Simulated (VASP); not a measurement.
# CsCaBr3 (Pm-3m) in VASP: notebook

One crystal, CsCaBr3, is run at these levels: PBE, r2SCAN; tasks: single point, relaxation of cell and atoms.

Program: VASP 6.6.1. These are calculated values, not measurements. Logs are shortened: lines on timing, memory, paths and dates and some standing lists are left out, and cuts for length are marked.

## Step 1: The structure

It takes space group Pm-3m (No. 221, cubic). Conventional cell: a = 5.766 Å, b = 5.766 Å, c = 5.766 Å, α = 90.00°, β = 90.00°, γ = 90.00°. Cs (site symmetry m-3m) has 12 Br at 4.08 Å as nearest neighbours. Around Ca (site symmetry m-3m) lie 6 Br at 2.88 Å. Br (site symmetry 4/mmm) has 2 Ca at 2.88 Å as nearest neighbours.

The cell comes from a database or a generator and needn't be the stable form of this composition.

## Step 2: Single point, PBE

INCAR

```
SYSTEM = CsCaBr3
PREC     = Accurate       ! precision mode
ENCUT    = 520            ! plane-wave cutoff, eV
EDIFF    = 1E-6           ! SCF threshold, eV
ISMEAR   = 0              ! smearing method
SIGMA    = 0.02           ! smearing width, eV
LREAL    = .FALSE.        ! projectors in reciprocal space
LASPH    = .TRUE.         ! aspherical terms in the spheres
NELM     = 100            ! most SCF steps
ALGO     = Fast           ! electronic algorithm
ISIF     = 2              ! what is computed and relaxed
LWAVE    = .FALSE.        ! write WAVECAR
LCHARG   = .FALSE.        ! write CHGCAR
GGA      = PE             ! functional
NBANDS   = 28             ! bands
```

KPOINTS

```
Automatic mesh
0
G
  4 4 4
  0 0 0
```

POSCAR

```
CsCaBr3
1.0
    5.7658398016      0.0000000000      0.0000000000
    0.0000000000      5.7658398016      0.0000000000
    0.0000000000      0.0000000000      5.7658398016
Cs Ca Br
1 1 3
Direct
    0.0000000000      0.0000000000      0.0000000000
    0.5000000000      0.5000000000      0.5000000000
    0.5000000000      0.0000000000      0.5000000000
    0.0000000000      0.5000000000      0.5000000000
    0.5000000000      0.5000000000      0.0000000000
```

Potentials or basis: VASP PAW PBE potentials, release 64 (Cs_sv, Ca_sv, Br).

Started as:

```console
cat potpaw_PBE.64/Cs_sv/POTCAR potpaw_PBE.64/Ca_sv/POTCAR potpaw_PBE.64/Br/POTCAR > POTCAR
mpirun -np 1 vasp_std > vasp.out
```

OUTCAR:

```text
SYSTEM = CsCaBr3
   PREC = Accurate
   ENCUT = 520
   EDIFF = 1E-6
   ISMEAR = 0
   LREAL = .FALSE.
   LASPH = .TRUE.
   NELM = 100
   ISIF = 2
   GGA = PE

 ion  position               nearest neighbor table
   1  0.000  0.000  0.000-
   2  0.500  0.500  0.500-   3 2.88   4 2.88   5 2.88   5 2.88   3 2.88   4 2.88
   3  0.500  0.000  0.500-   2 2.88   2 2.88
   4  0.000  0.500  0.500-   2 2.88   2 2.88
   5  0.500  0.500  0.000-   2 2.88   2 2.88

  LATTYP: Found a simple cubic cell.
 ALAT       =     5.7658398016

  Lattice vectors:

 A1 = (   5.7658398016,   0.0000000000,   0.0000000000)
 A2 = (   0.0000000000,   5.7658398016,   0.0000000000)
 A3 = (   0.0000000000,   0.0000000000,   5.7658398016)

Analysis of symmetry for initial positions (statically):
=====================================================================
 Subroutine PRICEL returns:
 Original cell was already a primitive cell.

 Routine SETGRP: Setting up the symmetry group for a
 simple cubic supercell.

 Subroutine GETGRP returns: Found 48 space group operations
 (whereof 48 operations were pure point group operations)
 out of a pool of 48 trial point group operations.

The static configuration has the point symmetry O_h .

Analysis of symmetry for dynamics (positions and initial velocities):
=====================================================================
 Subroutine PRICEL returns:
 Original cell was already a primitive cell.

 Routine SETGRP: Setting up the symmetry group for a
 simple cubic supercell.

 Subroutine GETGRP returns: Found 48 space group operations
 (whereof 48 operations were pure point group operations)
 out of a pool of 48 trial point group operations.

The dynamic configuration has the point symmetry O_h .

 Subroutine INISYM returns: Found 48 space group operations
 (whereof 48 operations are pure point group operations),
 and found     1 'primitive' translations

----------------------------------------------------------------------------------------

                                     Primitive cell

  volume of cell :     191.6848

  direct lattice vectors                    reciprocal lattice vectors
     5.765839802  0.000000000  0.000000000     0.173435273  0.000000000  0.000000000
     0.000000000  5.765839802  0.000000000     0.000000000  0.173435273  0.000000000
     0.000000000  0.000000000  5.765839802     0.000000000  0.000000000  0.173435273

  length of vectors
[... 75 lines left out ...]
   EDIFFG = 0.1E-04   stopping-criterion for IOM
   NSW    =      0    number of steps for IOM
   IBRION =     -1    ionic relax: 0-MD 1-quasi-New 2-CG
   NFREE  =      0    steps in history (QN), initial steepest desc. (CG)
   ISIF   =      2    stress and relaxation
   ISYM   =      2    0-nonsym 1-usesym 2-fastsym
   POTIM  = 0.5000    time-step for ionic-motion
   TEBEG  =    0.0;   TEEND  =   0.0 temperature during run
   PSTRESS=    0.0 pullay stress
   NELECT =      40.0000    total number of electrons
   NUPDOWN=      -1.0000    fix difference up-down
   EMIN   =  10.00;   EMAX   =-10.00  energy-range for DOS
   EFERMI =   0.00;   METHOD = LEGACY
   ISMEAR =     0;   SIGMA  =   0.02  broadening in eV -4-tet -1-fermi 0-gaus
   EFERMI_NEDOS =   21; number of points for ismear=-14 and -15
   IALGO  =     68    algorithm
   IMIX   =      4    mixing-type and parameters
     AMIX     =   0.40;   BMIX     =  1.00
     AMIX_MAG =   1.60;   BMIX_MAG =  1.00
  volume/ion in A,a.u.               =      38.34       258.71
  Fermi-wavevector in a.u.,A,eV,Ry     =   0.971029  1.834979 12.828900  0.942898
  Thomas-Fermi vector in A             =   2.101213
   LORBIT       =      0    0 simple, 1 ext, 2 COOP (PROOUT), +10 PAW based schemes
   GGA     = PE    functional components
   LHFCALC =     F    Hartree Fock is set to
   AEXX    =    0.0000 exact exchange contribution
   IVDW    =     0    specifies the selected vdW correction
   LEPSILON=     F    determine dielectric tensor
   LRPA    =     F    only Hartree local field effects (RPA)
 non-spin polarized calculation
 RMM-DIIS sequential band-by-band and
 Gauss-broadening in eV      SIGMA  =   0.02
  energy-cutoff  :      520.00
  volume of cell :      191.68
 maximum number of plane-waves:      5232
 NGX is ok and might be reduce to    48
   NGX = 21   NGY = 21   NGZ = 21

 number of electron      40.0000006 magnetization

 Free energy of the ion-electron system (eV)
  ---------------------------------------------------
  ext. energy  EPLUGINS =         0.00000000
  ---------------------------------------------------
  free energy    TOTEN  =       -17.67899372 eV

  energy without entropy =      -17.67899372  energy(sigma->0) =      -17.67899372

 E-fermi :  -0.5847     XC(G=0):  -7.6353

 val. band max:       -0.7194021769   @ k =   0.5000   0.5000   0.5000
 cond. band min:       3.6742253127   @ k =   0.0000   0.0000   0.0000
 fundamental gap:      4.3936274895
 Fermi energy:        -0.5847236289

 k-point     1 :       0.0000    0.0000    0.0000
  band No.  band energies     occupation
      1     -39.8421      2.00000
      2     -20.8666      2.00000
      3     -20.8666      2.00000
      4     -20.8666      2.00000
      5     -20.4631      2.00000
      6     -13.6776      2.00000
[... 299 lines left out ...]
     27       5.6912      0.00000
     28       7.4038      0.00000

------------------------ aborting loop because EDIFF is reached ----------------------------------------

  FORCE on cell =-STRESS in cart. coord.  units (eV):
  Direction    XX          YY          ZZ          XY          YZ          ZX
  --------------------------------------------------------------------------------------
  -------------------------------------------------------------------------------------
  Total        0.0627467      0.0627467      0.0627467     -0.0000000      0.0000000     -0.0000000
  in kB        0.5244620      0.5244620      0.5244620     -0.0000000      0.0000000     -0.0000000
  external PRESSURE =       0.5244620 kB  Pullay stress =       0.0000000 kB

 VOLUME and BASIS-vectors are now :
 -----------------------------------------------------------------------------
  energy-cutoff  :      520.00
  volume of cell :      191.68
      direct lattice vectors                 reciprocal lattice vectors
     5.765839802  0.000000000  0.000000000     0.173435273  0.000000000  0.000000000
     0.000000000  5.765839802  0.000000000     0.000000000  0.173435273  0.000000000
     0.000000000  0.000000000  5.765839802     0.000000000  0.000000000  0.173435273

 POSITION                                       TOTAL-FORCE (eV/Angst)
 -----------------------------------------------------------------------------------
      0.00000      0.00000      0.00000         0.000000      0.000000      0.000000
      2.88292      2.88292      2.88292         0.000000      0.000000      0.000000
      2.88292      0.00000      2.88292         0.000000      0.000000      0.000000
      0.00000      2.88292      2.88292         0.000000      0.000000      0.000000
      2.88292      2.88292      0.00000         0.000000      0.000000      0.000000
 -----------------------------------------------------------------------------------
    total drift:                                0.000000     -0.000000     -0.000000

  FREE ENERGIE OF THE ION-ELECTRON SYSTEM (eV)
  ---------------------------------------------------
  free  energy   TOTEN  =       -17.6789937240 eV

  energy  without entropy=      -17.6789937240  energy(sigma->0) =      -17.67899372
```

Run time: 53 s. Hardware: 1 thread of Intel Xeon 6975P-C (Granite Rapids), shared host; peak memory 0.35 GiB.

What came out:

```yaml
Free_energy: -17.6790 eV
Pressure: 0.1 GPa
Band_gap_on_the_k_mesh: 4.39 eV, indirect (least direct gap 4.64 eV)
```

Levels at points of the mesh, in eV from the valence-band top:
| k point | band 17 | band 18 | band 19 | band 20 | band 21 | band 22 | band 23 | band 24 |
| --- | --- | --- | --- | --- | --- | --- | --- | --- |
| (0.00, 0.00, 0.00) | -0.53 | -0.25 | -0.25 | -0.25 | 4.39 | 4.73 | 4.73 | 4.73 |
| (0.50, 0.00, 0.00) | -0.80 | -0.69 | -0.40 | -0.40 | 4.91 | 5.66 | 5.78 | 5.78 |
| (0.50, 0.50, 0.00) | -0.89 | -0.74 | -0.74 | -0.02 | 5.80 | 5.80 | 5.86 | 6.31 |
| (0.50, 0.50, 0.50) | -1.33 | 0.00 | 0.00 | 0.00 | 5.95 | 5.95 | 5.95 | 6.23 |

Caveat: spin-orbit coupling is left out, which moves the levels of the heavy elements. A k mesh can miss the band edges.

(Continued in part 2 of 2.)
